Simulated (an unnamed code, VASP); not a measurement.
## Cross-check of TiAl between VASP and the unnamed code

Aim: how closely do two programs agree when they are given the same cell, functional and k mesh? The cell comes out of the VASP series on this material, whose earlier steps may have relaxed, scaled or displaced it; both programs get it as it stands.

Program: the unnamed code. Level of theory: plane waves, with VASP 6.6.1 beside it; relaxation of cell and atoms at r2SCAN. Results are calculated unless marked as measured.

### Step 1. The structure

Symmetry: Pm-3m, No. 221, cubic system. The conventional cell has a = 3.172 Å, b = 3.172 Å, c = 3.172 Å, α = 90.00°, β = 90.00°, γ = 90.00°. Nearest to Ti lie 8 Al at 2.75 Å. Nearest to Al lie 8 Ti at 2.75 Å. Farther neighbours are not listed.

### Step 2. The unnamed code: relaxation of cell and atoms, r2SCAN

The unnamed code runs on its default PAW (the set named soft_2) files.

The relaxed volume is the usual yardstick between codes: its relative difference is about their pressure difference at one cell divided by the bulk modulus.

input.yaml

```yaml
crystal:
  lattice:
    - [3.1715536836, 0.0, 0.0]
    - [0.0, 3.1715536836, 0.0]
    - [0.0, 0.0, 3.1715536836]
  atoms:
    - { symbol: Ti, position: [0.0, 0.0, 0.0] }
    - { symbol: Al, position: [0.5, 0.5, 0.5] }
hamiltonian:
  xc: r2scan
  pseudopotentials: { kind: paw }
kpoints:
  mp_grid: { grid: [14, 14, 14] }
scf:
  occupations: { method: methfessel_paxton, width: 0.15 }
relax:
  f_tol: 0.01
  max_steps: 60
  cell: { stress_tol: 0.05 }
output:
  forces: true
  stress: true
```

Started as:

```console
dft run input.yaml --threads 4 --pin off --max-ram 9216MiB --backend cpu --events-out ev --progress --plain --runs-dir out
```

Numbers of over 12 decimals in the logs are rounded to 6 here.

What it wrote:

```text
Engine: dft, aarch64-unknown-linux-gnu
Pseudopotentials: kind: paw
Pseudopotential: Ti, paw, valence charge 12, recommended cutoff 500 eV (meta_gga), Ti.paw
Pseudopotential: Al, paw, valence charge 3, recommended cutoff 500 eV (meta_gga), Al.paw
Functional definition: r2SCAN
  parameter k0 = 0.174
  parameter k1 = 0.065
  parameter a1 = 4.9479
  exchange = r2scan_x(k0 = k0, k1 = k1, a1 = a1)
  correlation = r2scan_c
Crystal: 2 atoms, lattice volume = 31.902 Å³
Basis set: ecut = 500 eV, 799 PW (Γ), exchange–correlation on 96×96×96 points (64 copies of the dense FFT grid, shifted against one another)
Bands: 12, of which v1, the nominal top of the filled ones, is band 8 counted from 1 (7 counted from 0)
Symmetry: 48 space group operations
Space group: Pm-3m (ITA 221), of the structure as read, at distance tolerance 3.2e-5 Å
k-points: 120 of 2744
Non-local potential: Ti, projectors of the file, l = 0: 3, l = 1: 2, l = 2: 3, l = 3: 1
Non-local potential: Al, projectors of the file, l = 0: 2, l = 1: 2, l = 2: 1
PAW form: soft (Blöchl's): semilocal exchange-correlation on the pseudo side does not see the compensation charge
PAW frozen core: Ti, regenerated for the run's functional (the file was generated under x = pbe(κ = 0.804, μ = 0.219515), c = pbe(β = 0.066725))
PAW frozen core: Al, regenerated for the run's functional (the file was generated under x = pbe(κ = 0.804, μ = 0.219515), c = pbe(β = 0.066725))
PAW one-centre angular grid: Ti, 590 points (default); XC on 160 Gauss nodes
PAW one-centre angular grid: Al, 302 points (default); XC on 160 Gauss nodes
Initial density: superposition of atomic densities (neutral atoms: chi_scale 0, normalization atom), corrected by the library's trained network
Initial wavefunctions: pseudopotential atomic-orbital guess
Functional: x = r2scan, c = r2scan; τ floored in thin density (d = 2e-4 eV/Å³)
SCF iter   1: F=—  HF=-3045.370476 eV  |F-HF|=—  |Δ(HF+E_count)|=         —  Δρ=9.12e-3  dr2=1.47e-2  dr2_τ=1.80e-2  ethr=1.77e-3  ⟨swp⟩=5.0  Hψ=7560  notcnv=0
preconditioner: auto → none  [metal: Δε(μ)=0.020 eV  Ē_g=5.797 eV  σ=0.150 eV  W_gap=0.11  n_scr=6 (ndim 8)  ℏωp=17.4 eV  f_vac=0.000  D(μ)=2.16/eV (n_scr^D=26)  sad-step TF]
SCF iter   2: F=—  HF=-3045.406496 eV  |F-HF|=—  |Δ(HF+E_count)|=   3.60e-2  S|Δr|=    0.00e0  Δρ=5.30e-3  dr2=5.69e-3  dr2_τ=2.93e-4  ethr=9.81e-5  ⟨swp⟩=2.0  Hψ=3697  notcnv=0  defer=20
SCF iter   3: F=—  HF=-3045.406913 eV  |F-HF|=—  |Δ(HF+E_count)|=   4.18e-4  S|Δr|=    0.00e0  Δρ=2.64e-3  dr2=2.08e-3  dr2_τ=7.59e-5  ethr=3.79e-5  ⟨swp⟩=2.0  Hψ=1815  notcnv=0  defer=20
SCF iter   4: F=—  HF=-3045.406725 eV  |F-HF|=—  |Δ(HF+E_count)|=   1.89e-4  S|Δr|=    0.00e0  Δρ=5.59e-4  dr2=8.08e-5  dr2_τ=1.15e-5  ethr=1.39e-5  ⟨swp⟩=2.9  Hψ=2350  notcnv=0  defer=20
SCF iter   5: F=—  HF=-3045.406725 eV  |F-HF|=—  |Δ(HF+E_count)|=   6.21e-7  S|Δr|=    0.00e0  Δρ=1.70e-4  dr2=4.25e-6  dr2_τ=1.91e-7  ethr=5.39e-7  ⟨swp⟩=2.6  Hψ=2098  notcnv=0  defer=20
SCF iter   6: F=-3045.406728 eV  HF=-3045.406728 eV  |F-HF|=2.16e-9  |Δ(HF+E_count)|=   2.29e-6  S|Δr|=    0.00e0  Δρ=9.21e-6  dr2=1.69e-8  dr2_τ=1.10e-9  ethr=6.67e-10  ⟨swp⟩=2.7  Hψ=5389  notcnv=0
SCF 1 converged in 6 iterations: F = -3045.406728 eV  dr2 = 1.69e-8
  greatest PAW one-centre occupation: 1.001 electrons in one spin orbital (limit 2), on the Ti atom at site 0 (counted from 0), in its partial waves of l = 1
relax step   1: F+E_penalty+E_count = -3045.40672769 eV  Δ(F+E_penalty+E_count) = +0.000e0 eV  max|allowed force component| = 4.848e-31 eV/Å  Δτ_max = 0.0000 Å  P = -0.064 GPa  Ω = 31.902 Å³  (6 SCF iters, dr2 threshold 1.00e-7 eV, accepted)
[...]
relax step   2: F+E_penalty+E_count = -3045.40673813 eV  Δ(F+E_penalty+E_count) = -1.043e-5 eV  max|allowed force component| = 5.588e-31 eV/Å  Δτ_max = 0.0000 Å  P = +0.035 GPa  Ω = 31.876 Å³  energy of the carried Pulay correction = +7.989e-6 eV  (4 SCF iters, dr2 threshold 1.04e-8 eV, accepted)
[...]
relax step   3: F+E_penalty+E_count = -3045.40673406 eV  Δ(F+E_penalty+E_count) = +4.067e-6 eV  max|allowed force component| = 5.259e-31 eV/Å  Δτ_max = 0.0000 Å  P = +0.035 GPa  Ω = 31.876 Å³  stress off target by 3.47e-2 GPa  SCF on the basis re-selected at this cell (its energy is not comparable with the rows above)  (4 SCF iters)
basis re-selected at this cell: Δ(F+E_penalty+E_count) = +4.067e-6 eV, ΔP = -0.000 GPa vs the last step (what re-selecting the basis moved, of the pressure what is left beyond the Pulay correction that the steps carried, after the strain that the cell walked since its last selection, with what the two solves' SCF thresholds leave and, on support functions, any second-order correction that the steps lacked; it is no m [...]
SCF converged after 4 iterations
Stability not checked: this state was not tested for a lower state beside it, because cold or Methfessel-Paxton smearing, or corrected tetrahedra, fill the levels in a way that the test cannot read (fill_not_monotonic; see scf.lower_state_search)
Free energy (F): -3045.406734 eV
Harris-Foulkes:  -3045.406734 eV  (|F-HF|=1.82e-12)
Internal energy: -3045.405480 eV  (E = F + TS)
E sigma→0 (E₀):  -3045.406420 eV
Entropy (-TS):   -0.001254 eV (-0.627 meV/atom)
Fermi energy:    11.626675 eV
--- Per-component energies (eV) ---
  E_band       = -174.742416
  E_kinetic    = 297.184190
  E_local      = -1014.074122  (includes V_loc(G=0)·N_el)
  E_nonlocal   = 18.020194
  E_hartree    = 431.540690
  E_xc         = -130.332010
  E_vxc        = -164.792908  (∫ρ·V_xc dr)
  E_paw        = -1530.572576  (= ΣΔE_a)
  E_vpaw       = -184.478950  (= ΣTr[D̂ρ^β])
  E_aug_tail   = 0.000091  (compensation charges beyond the density's cutoff)
  E_vtau       = 10.317724  (kinetic-family band-sum trace: ∫τ·v_τ [+ j·A + Jᵃ·Aᵃ] dr)
  E_ewald      = -1116.858372
  E_core_change = -0.313565  (= ΣΔE_core)
  E_smearing   = -0.001254  (= −TS)
  E_closure    = -0.000000  (closes the sum)
  Σ components = -3045.406734   (vs F -3045.406734, Δ=0.00e0)
--- Forces (eV/Å), atoms counted from 1 ---
  atom   1  Ti    -0.00000000    -0.00000000     0.00000000
  atom   2  Al    -0.00000000     0.00000000    -0.00000000
  max |Σ_I F_I| component: 1.31e-30 eV/Å
--- Stress (GPa, compression-positive) ---
        0.034652       0.000000      -0.000000
        0.000000       0.034652       0.000000
       -0.000000       0.000000       0.034652
  P = ⅓ Tr σ = 0.0347 GPa (0.347 kbar)
--- Relaxed structure (2 steps of the walk, 2 accepted, 1 SCFs on fresh bases) ---
  F+E_penalty+E_count = -3045.40673406 eV   max|allowed force component| = 5.259e-31 eV/Å   (the final SCF, on the basis selected at the relaxed cell)
  cell:  # Å, volume = 31.8756 Å³
    - [3.170683, 0, 0.0]
    - [0, 3.170683, 0]
    - [0.0, 0, 3.170683]
  atoms:
    - { symbol: Ti, position: [0, 0, 0.0] }
    - { symbol: Al, position: [0.500000, 0.500000, 0.500000] }
```

The job ended after 3.2 s (4 threads of Arm Neoverse V2, shared host; peak memory 0.43 GiB; 11 s of CPU time).

### Step 3. VASP: relaxation of cell and atoms, r2SCAN

The same cell, functional, mesh and smearing now go to VASP, with its own data sets and cutoff.

Lines of VASP's logs that name or quote its potential files are left out.

INCAR

```
SYSTEM = TiAl
PREC = Accurate
ENCUT = 450
EDIFF = 1E-06
NELM = 100
ISMEAR = 1
SIGMA = 0.15
LREAL = .FALSE.
ALGO = Normal
METAGGA = R2SCAN
LASPH = .TRUE.
NBANDS = 13
LORBIT = 11
LWAVE = .FALSE.
LCHARG = .FALSE.
KPAR = 4
IBRION = 2
NSW = 50
ISIF = 3
EDIFFG = -0.006
```

POSCAR

```
TiAl
1.0
    3.1715536836      0.0000000000      0.0000000000
    0.0000000000      3.1715536836      0.0000000000
    0.0000000000      0.0000000000      3.1715536836
Ti Al
1 1
Direct
    0.0000000000      0.0000000000      0.0000000000
    0.5000000000      0.5000000000      0.5000000000
```

KPOINTS

```
Automatic mesh
0
Gamma
14 14 14
0 0 0
```

The projector-augmented-wave data sets are Ti_sv and Al (PBE family, release 64).

Started as:

```console
mpirun -np 4 vasp_std
```

What it wrote:

```text
[banner, memory and clock lines left out]
running    4 mpi-ranks, on    1 nodes
 distrk:  each k-point on    1 cores,    4 groups
 distr:  one band on    1 cores,    1 groups

 POSCAR found type information on POSCAR TiAl
 POSCAR found :  2 types and       2 ions
|                                                                             |
|               ----> ADVICE to this user running VASP <----                  |
|                                                                             |
|     You enforced a specific xc type in the INCAR file but a different       |
|     [... a line on the potential file left out ...]
|     I HOPE YOU KNOW WHAT YOU ARE DOING!                                     |
|                                                                             |

 LDA part: xc-table for (None), standard interpolation
 POSCAR, INCAR and KPOINTS ok, starting setup
 FFT: planning ... GRIDC
 FFT: planning ... GRID_SOFT
 FFT: planning ... GRID
 WAVECAR not read
 entering main loop
       N       E                     dE             d eps       ncg     rms          rms(c)
DAV:   1     0.864524839482E+02    0.86452E+02   -0.68894E+03  3130   0.109E+03
DAV:   2    -0.192246463508E+02   -0.10568E+03   -0.10227E+03  3210   0.309E+02
DAV:   3    -0.247515037329E+02   -0.55269E+01   -0.53310E+01  4699   0.700E+01
DAV:   4    -0.249523982211E+02   -0.20089E+00   -0.19946E+00  3740   0.113E+01
DAV:   5    -0.249592194677E+02   -0.68212E-02   -0.68175E-02  4548   0.200E+00    0.114E+01
DAV:   6    -0.203056820377E+02    0.46535E+01   -0.83070E+00  3729   0.438E+01    0.319E+00
DAV:   7    -0.202967927014E+02    0.88893E-02   -0.39633E-01  3537   0.744E+00    0.176E+00
DAV:   8    -0.203081652611E+02   -0.11373E-01   -0.30355E-02  4303   0.190E+00    0.285E-01
DAV:   9    -0.203089154759E+02   -0.75021E-03   -0.48370E-03  3964   0.677E-01    0.164E-01
DAV:  10    -0.203090044062E+02   -0.88930E-04   -0.48878E-04  3750   0.253E-01    0.199E-02
DAV:  11    -0.203089940619E+02    0.10344E-04   -0.82066E-05  3587   0.119E-01    0.169E-02
DAV:  12    -0.203089950196E+02   -0.95769E-06   -0.54759E-06  3653   0.318E-02
   1 F= -.20308995E+02 E0= -.20308574E+02  d E =-.203090E+02
 curvature:   0.00 expect dE= 0.000E+00 dE for cont linesearch  0.000E+00
 trial: gam= 0.00000 g(F)=  0.000E+00 g(S)=  0.835E-07 ort = 0.000E+00 (trialstep = 0.100E+01)
 search vector abs. value=  0.836E-07
 reached required accuracy - stopping structural energy minimisation
```

Parts of OUTCAR (step 3):

```text
ion  position               nearest neighbor table
   1  0.000  0.000  0.000-   2 2.75   2 2.75   2 2.75   2 2.75   2 2.75   2 2.75   2 2.75   2 2.75

  LATTYP: Found a simple cubic cell.
 ALAT       =     3.1715536836

 Subroutine GETGRP returns: Found 48 space group operations
 (whereof 48 operations were pure point group operations)

The static configuration has the point symmetry O_h .

 Found    120 irreducible k-points:

   k-points           NKPTS =    120   k-points in BZ     NKDIM =    120   number of bands    NBANDS=     13

   dimension x,y,z NGX =    24 NGY =   24 NGZ =   24
   dimension x,y,z NGXF=    48 NGYF=   48 NGZF=   48

   ENCUT  =  450.0 eV  33.07 Ry    5.75 a.u.   5.49  5.49  5.49*2*pi/ulx,y,z

   NELECT =      15.0000    total number of electrons

 k-points in reciprocal lattice and weights: Automatic mesh
   0.00000000  0.00000000  0.00000000       0.000
   0.07142857  0.00000000  0.00000000       0.002
   0.14285714  0.00000000  0.00000000       0.002
   0.21428571  0.00000000  0.00000000       0.002
   0.28571429  0.00000000  0.00000000       0.002
   0.35714286  0.00000000  0.00000000       0.002
   0.42857143  0.00000000  0.00000000       0.002
   0.50000000  0.00000000  0.00000000       0.001
   0.07142857  0.07142857  0.00000000       0.004
[...]
0.50000000  0.50000000  0.42857143       0.002
   0.50000000  0.50000000  0.50000000       0.000

 average (electrostatic) potential at core
       1 -76.5565       2 -74.1572

 E-fermi :   8.9300

 k-point     1 :       0.0000    0.0000    0.0000
  band No.  band energies     occupation
    ...
      3     -25.5029      2.00000
      4     -25.5029      2.00000
      5      -0.9843      2.00000
      6       7.2717      2.00000
      7       7.2717      2.00000
      8      10.9793     -0.00000
      9      10.9793     -0.00000
     10      10.9793     -0.00000
     11      13.5661      0.00000
     12      13.5661      0.00000
    ...

 k-point     2 :       0.0714    0.0000    0.0000
  band No.  band energies     occupation
    ...
      3     -25.5021      2.00000
      4     -25.5021      2.00000
      5      -0.8979      2.00000
      6       7.2252      2.00000
      7       7.3119      2.00000
      8      10.8205     -0.00000
      9      10.8205     -0.00000
     10      10.9896     -0.00000
     11      13.1980      0.00000
     12      13.7869      0.00000
    ...

 k-point     3 :       0.1429    0.0000    0.0000
  band No.  band energies     occupation
    ...
      3     -25.4998      2.00000
      4     -25.4998      2.00000
      5      -0.6418      2.00000
      6       7.0371      2.00000
      7       7.4275      2.00000
      8      10.4616     -0.00000
      9      10.4616     -0.00000
     10      11.0189     -0.00000
     11      12.4927      0.00000
     12      14.3348      0.00000
    ...

  Total       -0.0010740     -0.0010740     -0.0010740     -0.0000000      0.0000000     -0.0000000
  in kB       -0.0539382     -0.0539382     -0.0539382     -0.0000000      0.0000000     -0.0000000
  external PRESSURE =      -0.0539382 kB  Pullay stress =       0.0000000 kB

  energy-cutoff  :      450.00
  volume of cell :       31.90
      direct lattice vectors                 reciprocal lattice vectors
     3.171553684  0.000000000  0.000000000     0.315302877  0.000000000  0.000000000
     0.000000000  3.171553684  0.000000000     0.000000000  0.315302877  0.000000000
     0.000000000  0.000000000  3.171553684     0.000000000  0.000000000  0.315302877

 POSITION                                       TOTAL-FORCE (eV/Angst)
 -----------------------------------------------------------------------------------
      0.00000      0.00000      0.00000         0.000000      0.000000      0.000000
      1.58578      1.58578      1.58578         0.000000      0.000000      0.000000
 -----------------------------------------------------------------------------------
    total drift:                                0.000000      0.000000      0.000000

  FREE ENERGIE OF THE ION-ELECTRON SYSTEM (eV)
  ---------------------------------------------------
  free  energy   TOTEN  =       -20.3089950196 eV

  energy  without entropy=      -20.3077331358  energy(sigma->0) =      -20.30857439

 reached required accuracy - stopping structural energy minimisation

 total charge
# of ion       s       p       d       tot
------------------------------------------
    1        2.187   6.133   1.933  10.253
    2        0.422   0.419   0.000   0.841
--------------------------------------------------
tot          2.609   6.552   1.933  11.094

[... 3 further parts left out ...]
```

CONTCAR:

```
TiAl
   1.00000000000000
     3.1715536836000000    0.0000000000000000    0.0000000000000000
     0.0000000000000000    3.1715536836000000    0.0000000000000000
     0.0000000000000000    0.0000000000000000    3.1715536836000000
  Ti              Al
     1     1
Direct
     0.0000000000000000    0.0000000000000000    0.0000000000000000
     0.5000000000000000    0.5000000000000000    0.5000000000000000
```

This run has no spin polarisation. Its electron count is odd, so without a moment it is a metal by construction.

### Step 4. Comparison

Known differences besides the PAW data sets themselves: VASP keeps PBE cores, the unnamed code makes them for the functional; both relaxations stop at a tolerance, which leaves soft axes loose, and VASP keeps its plane-wave basis; the cutoff is 500 eV in the unnamed code and 450 eV in VASP; the unnamed code adds a Pulay correction to the stress that steers its cell, VASP none. Total energies have different zeros and are not compared.

The two programs side by side:

```csv
quantity,unnamed code,VASP,difference
volume (Å³),31.88,31.90,-0.08 %
"edge a after relaxation, in the typed setting (Å)",3.171,3.172,-0.03 %
```

The walks stopped with 0.03 GPa left in the unnamed code and -0.01 GPa in VASP; each walk ends within a tolerance, so the volume difference is uncertain by about these residues over the bulk modulus, most in soft cells.

### Step 5. What came out

* difference in volume (relaxation of cell and atoms, r2SCAN): -0.082 %

**Reading.** The difference in volume is -0.082 % (relaxation of cell and atoms, r2SCAN), within the 1.2 % picked in this series as the mark of a large difference, as far as the stopping tolerances let one tell. Differences of this kind measure data sets and numerical settings, not the functional's error against experiment.

[Lines on the potential files, build, host, timing and source positions are cut from VASP's logs without a mark.]

[Logs are printed without paths, hosts, clocks, repeated set-up lines and the standing remarks that a program may print on its own settings, such as how far it seeks lower states.]

[Hosts, paths, dates, database ids (printed as entryN), source tags and the programs' standing remarks are cut or masked in the printed files.]
